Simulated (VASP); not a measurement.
# GaN (P1) in VASP: notebook

The runs below take GaN through single point, with PBE.

Program: VASP 6.6.1. These are calculated values, not measurements. Logs are shortened: lines on timing, memory, paths and dates and some standing lists are left out, and cuts for length are marked.

## (1) The cell of the first run

The typed cell holds 16 atoms: a = 6.153 Å, b = 6.153 Å, c = 6.451 Å, α = 105.19°, β = 105.19°, γ = 116.77°.

## (2) Single point, PBE

Contents of INCAR:

```
SYSTEM = GaN
  ALGO = Normal
  EDIFF = 1E-7
  ENCUT = 520
  GGA = PE
  ISIF = 2
  ISMEAR = -1
  LASPH = .TRUE.
  LCHARG = .TRUE.
  LELF = .TRUE.
  LREAL = Auto
  LVHAR = .TRUE.
  LWAVE = .FALSE.
  NBANDS = 86
  NELM = 60
  PREC = Accurate
  SIGMA = 0.1034
```

Contents of KPOINTS:

```
Automatic mesh
0
Gamma
  2 2 2
  0.5 0.5 0.5
```

Contents of POSCAR:

```
GaN
1.0
   -1.6126290000     -2.7931560000     -5.2395240000
   -1.6126290000     -2.7931560000      5.2395240000
   -3.2252580000      5.5863110000      0.0000000000
Ga N
8 8
Direct
    0.3221848771      0.3041007916      0.1860352159
    0.3139898042      0.2889375284      0.6684382764
    0.8220623886      0.8039605534      0.1729031442
    0.8217963838      0.8130161969      0.6700170414
    0.9086605422      0.4042687311      0.8246134663
    0.9065379739      0.3879091824      0.3112966395
    0.4291003937      0.9294454632      0.8445549328
    0.4104374746      0.8842459732      0.3181097222
    0.1527041726      0.5017229003      0.1747084803
    0.1488644721      0.5135439735      0.6895432647
    0.6532606160     -0.0003890285      0.1561510256
    0.6516299840     -0.0050981844      0.6508744635
    0.7361816318      0.5959139281      0.8380030588
    0.7175253017      0.5649015137      0.3414276709
    0.2037822523      0.0699302077      0.8435453379
    0.2031515706      0.0670418782      0.3372602157
```

Potentials or basis: VASP PAW PBE potentials, release 64 (Ga_d, N).

Started as:

```
$ cat potpaw_PBE.64/Ga_d/POTCAR potpaw_PBE.64/N/POTCAR > POTCAR
$ mpirun -np 1 vasp_std > vasp.out
```

OUTCAR:

```text
SYSTEM = GaN
   EDIFF = 1E-7
   ENCUT = 520
   GGA = PE
   ISIF = 2
   ISMEAR = -1
   LASPH = .TRUE.
   LREAL = Auto
   NELM = 60
   PREC = Accurate

 ion  position               nearest neighbor table
   1  0.322  0.304  0.186-   9 1.93  16 1.94  14 1.96  15 2.01
   2  0.314  0.289  0.668-  16 1.94  15 1.98  10 2.05  13 2.13
   3  0.822  0.804  0.173-  16 1.90  11 1.92  13 1.98  14 2.03
   4  0.822  0.813  0.670-  12 1.85  15 1.90  13 1.91  14 1.99
   5  0.909  0.404  0.825-  10 1.87  13 1.91  12 2.03   9 2.10
   6  0.907  0.388  0.311-   9 1.90  11 1.93  14 1.93  10 2.20
[... 8 lines left out ...]
  15  0.204  0.070  0.844-   4 1.90   7 1.94   2 1.98   1 2.01
  16  0.203  0.067  0.337-   3 1.90   2 1.94   1 1.94   8 2.05

  LATTYP: Found a face centered orthorhombic cell.
 ALAT       =     6.4505171055
 B/A-ratio  =     1.6245283640
 C/A-ratio  =     1.7320504547

  Lattice vectors:

 A1 = (  -4.8378870000,   2.7931550000,   5.2395240000)
 A2 = (  -6.4505160000,  -0.0000010000,   0.0000000000)
 A3 = (  -1.6126290000,  -2.7931560000,   5.2395240000)

Analysis of symmetry for initial positions (statically):
=====================================================================
 Subroutine PRICEL returns:
 Original cell was already a primitive cell.

 Routine SETGRP: Setting up the symmetry group for a
 face centered orthorhombic supercell.

 Subroutine GETGRP returns: Found  1 space group operations
 (whereof  1 operations were pure point group operations)
 out of a pool of  8 trial point group operations.

The static configuration has the point symmetry C_1 .

Analysis of symmetry for dynamics (positions and initial velocities):
=====================================================================
 Subroutine PRICEL returns:
 Original cell was already a primitive cell.

 Routine SETGRP: Setting up the symmetry group for a
 face centered orthorhombic supercell.

 Subroutine GETGRP returns: Found  1 space group operations
 (whereof  1 operations were pure point group operations)
 out of a pool of  8 trial point group operations.

The dynamic configuration has the point symmetry C_1 .

 Subroutine INISYM returns: Found  1 space group operations
 (whereof  1 operations are pure point group operations),
 and found     1 'primitive' translations

----------------------------------------------------------------------------------------

                                     Primitive cell

  volume of cell :     188.8041

  direct lattice vectors                    reciprocal lattice vectors
    -1.612629000 -2.793156000 -5.239524000    -0.155026344 -0.089504497 -0.095428516
    -1.612629000 -2.793156000  5.239524000    -0.155026344 -0.089504497  0.095428516
    -3.225258000  5.586311000  0.000000000    -0.155026371  0.089504497  0.000000000

  length of vectors
     6.152633946  6.152633946  6.450516239     0.202856658  0.202856658  0.179009024

  position of ions in fractional coordinates (direct lattice)
     0.322184877  0.304100792  0.186035216
     0.313989804  0.288937528  0.668438276
     0.822062389  0.803960553  0.172903144
     0.821796384  0.813016197  0.670017041
     0.908660542  0.404268731  0.824613466
     0.906537974  0.387909182  0.311296640
[... 8 lines left out ...]
     0.203782252  0.069930208  0.843545338
     0.203151571  0.067041878  0.337260216

  ion indices of the primitive-cell ions
   primitive index   ion index
                 1           1
                 2           2
                 3           3
                 4           4
                 5           5
                 6           6
[... 8 lines left out ...]
                15          15
                16          16

----------------------------------------------------------------------------------------

 KPOINTS: Automatic mesh

Automatic generation of k-mesh.
 Grid dimensions read from file:
 generate k-points for:    2    2    2

 Generating k-lattice:

  Cartesian coordinates                     Fractional coordinates (reciprocal lattice)
    -0.077513172 -0.044752248 -0.047714258     0.500000000 -0.000000000  0.000000000
    -0.077513172 -0.044752248  0.047714258    -0.000000000  0.500000000  0.000000000
    -0.077513186  0.044752248  0.000000000     0.000000000  0.000000000  0.500000000

  Length of vectors
     0.101428329  0.101428329  0.089504512

  Shift w.r.t. Gamma in fractional coordinates (k-lattice)
     0.500000000  0.500000000  0.500000000

 Subroutine IBZKPT returns following result:
 ===========================================

 Found      4 irreducible k-points:

 Following reciprocal coordinates:
            Coordinates               Weight
  0.250000  0.250000  0.250000      2.000000
 -0.250000  0.250000  0.250000      2.000000
 -0.250000  0.250000 -0.250000      2.000000
 -0.250000 -0.250000  0.250000      2.000000
   k-points           NKPTS =      4   k-points in BZ     NKDIM =      4   number of bands    NBANDS=     86
[... 27 lines left out ...]
   PSTRESS=    0.0 pullay stress
   NELECT =     144.0000    total number of electrons
   NUPDOWN=      -1.0000    fix difference up-down
   EMIN   =  10.00;   EMAX   =-10.00  energy-range for DOS
   EFERMI =   0.00;   METHOD = LEGACY
   ISMEAR =    -1;   SIGMA  =   0.10  broadening in eV -4-tet -1-fermi 0-gaus
   EFERMI_NEDOS =   21; number of points for ismear=-14 and -15
   IALGO  =     38    algorithm
   IMIX   =      4    mixing-type and parameters
     AMIX     =   0.40;   BMIX     =  1.00
     AMIX_MAG =   1.60;   BMIX_MAG =  1.00
  volume/ion in A,a.u.               =      11.80        79.63
  Fermi-wavevector in a.u.,A,eV,Ry     =   1.495748  2.826554 30.439810  2.237263
  Thomas-Fermi vector in A             =   2.607853
   LORBIT       =      0    0 simple, 1 ext, 2 COOP (PROOUT), +10 PAW based schemes
   GGA     = PE    functional components
   LHFCALC =     F    Hartree Fock is set to
   AEXX    =    0.0000 exact exchange contribution
   IVDW    =     0    specifies the selected vdW correction
   LEPSILON=     F    determine dielectric tensor
   LRPA    =     F    only Hartree local field effects (RPA)
 non-spin polarized calculation
  energy-cutoff  :      520.00
  volume of cell :      188.80
 maximum number of plane-waves:      5114
 NGX is ok and might be reduce to    48
   NGX = 23   NGY = 23   NGZ = 23

 number of electron     144.0000008 magnetization

 Free energy of the ion-electron system (eV)
  ---------------------------------------------------
  ext. energy  EPLUGINS =         0.00000000
  ---------------------------------------------------
  free energy    TOTEN  =       -96.05301168 eV

  energy without entropy =      -96.05301147  energy(sigma->0) =      -96.05301158

 E-fermi :   6.5423     XC(G=0): -11.5029

 val. band max:        4.7793895662   @ k =  -0.2500   0.2500   0.2500
 cond. band min:       8.2650782964   @ k =  -0.2500   0.2500  -0.2500
 fundamental gap:      3.4856887302
 Fermi energy:         6.5422603874

 k-point     1 :       0.2500    0.2500    0.2500
  band No.  band energies     occupation
      1     -10.3999      2.00000
      2     -10.2494      2.00000
      3     -10.2113      2.00000
      4     -10.1073      2.00000
      5      -9.9739      2.00000
      6      -9.8743      2.00000
[... 76 lines left out ...]
     83      12.1383      0.00000
     84      12.3641      0.00000

 k-point     2 :      -0.2500    0.2500    0.2500
  band No.  band energies     occupation
      1     -10.6360      2.00000
      2     -10.2069      2.00000
      3     -10.1376      2.00000
      4     -10.0945      2.00000
      5      -9.9602      2.00000
      6      -9.8788      2.00000
[... 76 lines left out ...]
     83      12.1304      0.00000
     84      12.6969      0.00000

 k-point     3 :      -0.2500    0.2500   -0.2500
  band No.  band energies     occupation
      1     -10.6297      2.00000
      2     -10.2380      2.00000
      3     -10.1272      2.00000
      4     -10.0866      2.00000
      5      -9.9346      2.00000
      6      -9.8955      2.00000
[... 76 lines left out ...]
     83      12.1746      0.00000
     84      12.3255      0.00000

 k-point     4 :      -0.2500   -0.2500    0.2500
  band No.  band energies     occupation
      1     -10.5548      2.00000
      2     -10.2066      2.00000
      3     -10.1308      2.00000
      4     -10.0759      2.00000
      5      -9.9519      2.00000
      6      -9.8951      2.00000
[... 76 lines left out ...]
     83      12.4312      0.00000
     84      12.5572      0.00000
 [bands above 84 left out]

------------------------ aborting loop because EDIFF is reached ----------------------------------------

  FORCE on cell =-STRESS in cart. coord.  units (eV):
  Direction    XX          YY          ZZ          XY          YZ          ZX
  --------------------------------------------------------------------------------------
  -------------------------------------------------------------------------------------
  Total       -0.1957000     -0.1169191      4.7726984      1.9054094      0.2388970      0.6326711
  in kB       -1.6606954     -0.9921662     40.5007567     16.1691596      2.0272619      5.3687990
  external PRESSURE =      12.6159651 kB  Pullay stress =       0.0000000 kB

 VOLUME and BASIS-vectors are now :
 -----------------------------------------------------------------------------
  energy-cutoff  :      520.00
  volume of cell :      188.80
      direct lattice vectors                 reciprocal lattice vectors
    -1.612629000 -2.793156000 -5.239524000    -0.155026344 -0.089504497 -0.095428516
    -1.612629000 -2.793156000  5.239524000    -0.155026344 -0.089504497  0.095428516
    -3.225258000  5.586311000  0.000000000    -0.155026371  0.089504497  0.000000000

 POSITION                                       TOTAL-FORCE (eV/Angst)
 -----------------------------------------------------------------------------------
     -1.60998     -0.71006     -0.09475         0.391028     -0.736990     -0.123833
     -3.12818      2.05003     -0.13126        -1.381647     -0.422267      1.391666
     -3.17983     -3.57585     -0.09484         1.003990      0.185145     -0.512226
     -4.79732     -0.82336     -0.04600         0.519947      0.162290     -1.299561
     -4.77686      0.93933     -2.64277        -0.193425      0.442179     -0.970373
     -3.09148     -1.87659     -2.71737        -2.083208      1.342733     -0.327447
[... 8 lines left out ...]
     -3.16205      3.94779     -0.70132        -1.215680     -1.256701     -0.401444
     -1.52347      1.12935     -0.71315        -0.704795     -0.520129     -1.139658
 -----------------------------------------------------------------------------------
    total drift:                               -0.000744      0.002193      0.000883

  FREE ENERGIE OF THE ION-ELECTRON SYSTEM (eV)
  ---------------------------------------------------
  free  energy   TOTEN  =       -96.0530116815 eV

  energy  without entropy=      -96.0530114739  energy(sigma->0) =      -96.05301158
```

It took 3.7 min on 1 thread of Intel Xeon Platinum 8259CL at 2.50GHz (Skylake/Cascade Lake), shared host; peak memory 0.33 GiB.

Results:

| Item | Value |
| --- | --- |
| Free energy | -96.0530 eV |
| Pressure | 1.3 GPa |
| Largest force | 2.647 eV/Å |
| Band gap on the k mesh | 3.49 eV |

Forces in eV/Å, atoms in the order of the input:
```
Ga   0.391 -0.737 -0.124
Ga  -1.382 -0.422  1.392
Ga   1.004  0.185 -0.512
Ga   0.520  0.162 -1.300
Ga  -0.193  0.442 -0.970
Ga  -2.083  1.343 -0.327
Ga   2.170  0.440 -1.367
Ga  -0.762  0.045  0.396
N    0.957 -0.273  0.572
N    0.729 -1.958 -0.803
N   -0.223  0.948  0.953
N   -0.433  0.565  2.550
N    0.967  1.854  0.265
N    0.259 -0.817  0.817
N   -1.216 -1.257 -0.401
N   -0.705 -0.520 -1.140
```

Caveat: the k points lie up to 0.64 Å⁻¹ apart; the atoms stand as in a frame of molecular dynamics; a shifted mesh leaves out Γ, where band edges can lie; forces of over 1 eV/Å act on the atoms, so gaps and moduli don't describe the material at rest. A k mesh can miss the band edges.

## (3) Single point, PBE

Contents of INCAR:

```
SYSTEM = GaN
PREC = Accurate
ENCUT = 520
EDIFF = 1E-6
ISMEAR = -1
SIGMA = 0.1034
LREAL = Auto
LASPH = .True.
NELM = 60
ALGO = Normal
ISIF = 2
LWAVE = .False.
LCHARG = .True.
GGA = PE
LELF = .True.
LVHAR = .True.
NBANDS = 86
```

KPOINTS is that of step 2.

Contents of POSCAR:

```
GaN
1.0
   -1.6211210000     -2.8078650000     -5.2671160000
   -1.6211210000     -2.8078650000      5.2671160000
   -3.2422430000      5.6157290000      0.0000000000
Ga N
8 8
Direct
    0.3825482999      0.3292449362      0.1834353678
    0.3512224030      0.2747741152      0.6769097500
    0.8799191090      0.8476944532      0.2372747429
    0.8600973549      0.7922330815      0.6969556047
    0.9387149029      0.3764107881      0.8735755231
    0.9250189522      0.3718602597      0.3423293304
    0.4436578094      0.8673048299      0.8832317427
    0.4412028684      0.9045501727      0.3695982948
    0.1808432699      0.5034890973      0.1877371402
    0.1501096836      0.4845289370      0.6900047297
    0.6696638215      0.0108556616      0.2175813395
    0.6560649028     -0.0015781033      0.7289113448
    0.7452119600      0.5680941597      0.8611849482
    0.7713187763      0.6062075466      0.3858850647
    0.2430478794      0.0696755823      0.8517900815
    0.2535409331      0.0872958760      0.3507745383
```

Potentials or basis: VASP PAW PBE potentials, release 64 (Ga_d, N).

Started as:

```
$ cat potpaw_PBE.64/Ga_d/POTCAR potpaw_PBE.64/N/POTCAR > POTCAR
$ mpirun -np 1 vasp_std > vasp.out
```

Run time: 7.3 min. Hardware: 1 thread of Intel Xeon 8259CL, shared host; peak memory 0.34 GiB.

Results (log left out):

```yaml
Free_energy: -95.4691 eV
Pressure: -0.5 GPa
Largest_force: 3.674 eV/Å
Band_gap_on_the_k_mesh: 3.38 eV (least direct gap 3.48 eV)
```

Forces in eV/Å, atoms in the order of the input:
```
Ga   0.520  0.900  0.400
Ga  -2.180 -0.063  1.425
Ga   2.633 -0.499 -0.855
Ga  -1.676  1.917  1.287
Ga   0.819 -1.273  1.109
Ga  -3.424 -1.168  0.643
Ga   1.618 -0.324  1.144
Ga  -0.230  1.775 -0.487
N   -1.148  1.291  0.012
N    0.176  0.044 -0.963
N    0.985  0.348 -0.954
N    1.160 -1.867 -1.263
N   -0.644  0.537  0.386
N    2.469 -1.228 -0.883
N   -0.909  0.412 -0.681
N   -0.169 -0.801 -0.318
```

Stress tensor (GPa, compression positive):
```
 1.10  0.97 -0.15
 0.97  0.54  0.42
-0.15  0.42 -3.15
```

Levels at points of the mesh, in eV from the valence-band top:
```tsv
k point	band 68	band 69	band 70	band 71	band 72	band 73	band 74	band 75	band 76	band 77
(0.25, 0.25, 0.25)	-1.00	-0.89	-0.78	-0.58	-0.24	4.73	4.92	5.03	5.20	5.66
```

Caveat: the k points lie up to 0.63 Å⁻¹ apart; the atoms stand as in a frame of molecular dynamics; a shifted mesh leaves out Γ, where band edges can lie; forces of over 1 eV/Å act on the atoms, so gaps and moduli don't describe the material at rest. A k mesh can miss the band edges.

## (4) Single point, PBE

Contents of INCAR:

```
SYSTEM = GaN
ALGO     = Normal         ! electronic algorithm
EDIFF    = 1E-7           ! SCF threshold, eV
ENCUT    = 520            ! plane-wave cutoff, eV
GGA      = PE             ! functional
ISIF     = 2              ! what is computed and relaxed
ISMEAR   = -1             ! smearing method
LASPH    = .True.         ! aspherical terms in the spheres
LCHARG   = .False.        ! write CHGCAR
LREAL    = Auto         
LWAVE    = .False.        ! write WAVECAR
NBANDS   = 86             ! bands
NELM     = 80             ! most SCF steps
PREC     = Accurate       ! precision mode
SIGMA    = 0.1034         ! smearing width, eV
```

KPOINTS is that of step 3.

Contents of POSCAR:

```
GaN
1.0
   -1.6320280000     -2.8267560000     -5.3025530000
   -1.6320280000     -2.8267560000      5.3025530000
   -3.2640570000      5.6535120000      0.0000000000
Ga N
8 8
Direct
    0.3871952687      0.2806232081      0.2336379380
    0.4063806041      0.3485769386      0.7391562560
    0.9023283057      0.8228616790      0.2129793198
    0.9149989953      0.8373903415      0.6981598469
    0.9853620427      0.4006736860      0.9019416272
    0.9830352788      0.4063817310      0.3950496380
    0.5082552695      0.9404619820      0.9301323112
    0.4923467138      0.8921458294      0.4241177172
    0.2185899529      0.4858894971      0.2384228621
    0.2245158577      0.5337693437      0.7710368781
    0.7310567088      0.0068170831      0.2579784333
    0.7229522864      0.0284125052      0.7343583834
    0.8007885314      0.6159130573      0.8761836388
    0.8015366260      0.5946449645      0.3782365171
    0.3139806903      0.0976428244      0.8859075986
    0.3005006757      0.0929170834      0.4340001420
```

Started as:

```
$ cat potpaw_PBE.64/Ga_d/POTCAR potpaw_PBE.64/N/POTCAR > POTCAR
$ mpirun -np 1 vasp_std > vasp.out
```

Run time: 6.4 min. Hardware: 1 thread of Intel Xeon 8259CL, shared host; peak memory 0.35 GiB.

Results (log left out):

| Quantity | Value |
| --- | --- |
| Free energy | -95.4198 eV |
| Pressure | -4.5 GPa |
| Largest force | 2.640 eV/Å |
| Band gap on the k mesh | 3.31 eV |

Forces on the atoms (eV/Å):
```
Ga  -0.635 -1.233  0.399
Ga  -0.928  0.114 -0.148
Ga  -0.038  0.197 -0.848
Ga  -0.677  1.484 -0.453
Ga  -1.072 -0.441  1.139
Ga  -1.019  0.881 -0.532
Ga   1.233  0.341 -1.741
Ga   1.737 -1.085  0.989
N   -0.279 -0.228  1.027
N    0.656 -1.957 -0.230
N    0.257 -0.527  2.071
N   -0.748  1.656 -1.420
N   -0.462  0.649 -0.777
N    0.757  0.751 -0.103
N   -0.639  1.117  1.377
N    1.858 -1.719 -0.749
```

Stress tensor (GPa, compression positive):
```
-5.30  0.52  0.02
 0.52 -5.37  0.64
 0.02  0.64 -2.98
```

Levels at points of the mesh, in eV from the valence-band top:
| k point | band 70 | band 71 | band 72 | band 73 | band 74 | band 75 |
| --- | --- | --- | --- | --- | --- | --- |
| (0.25, 0.25, 0.25) | -0.75 | -0.59 | -0.41 | 4.44 | 4.69 | 4.95 |

Caveat: the k points lie up to 0.63 Å⁻¹ apart; the atoms stand as in a frame of molecular dynamics; a shifted mesh leaves out Γ, where band edges can lie; forces of over 1 eV/Å act on the atoms, so gaps and moduli don't describe the material at rest.

## (5) The runs side by side

```csv
cell,gap on the mesh (eV),pressure (GPa),largest force (eV/Å)
"a = 6.153, b = 6.153, c = 6.451 Å, angles 105.2, 105.2, 116.8°, 16 atoms, atomic positions A",3.49,1.3,2.65
"a = 6.185, b = 6.185, c = 6.484 Å, angles 105.2, 105.2, 116.8°, 16 atoms, atomic positions B",3.38,-0.5,3.67
"a = 6.227, b = 6.227, c = 6.528 Å, angles 105.2, 105.2, 116.8°, 16 atoms, atomic positions C",3.31,-4.5,2.64
```

Alike in all rows: task single point; level PBE; potentials or basis VASP PAW PBE potentials, release 64 (Ga_d, N); no spin polarisation; k mesh 2 × 2 × 2, shifted; cutoff (eV) 520; smearing fermi-dirac 0.1034 eV.

Caveats: all runs use coarse meshes; the atoms stand as in a frame of molecular dynamics; a shifted mesh leaves out Γ, where band edges can lie; forces of over 1 eV/Å act on the atoms, so gaps and moduli don't describe the material at rest.

Total energies depend on the potentials used, so only differences within one code and one set of settings carry meaning.
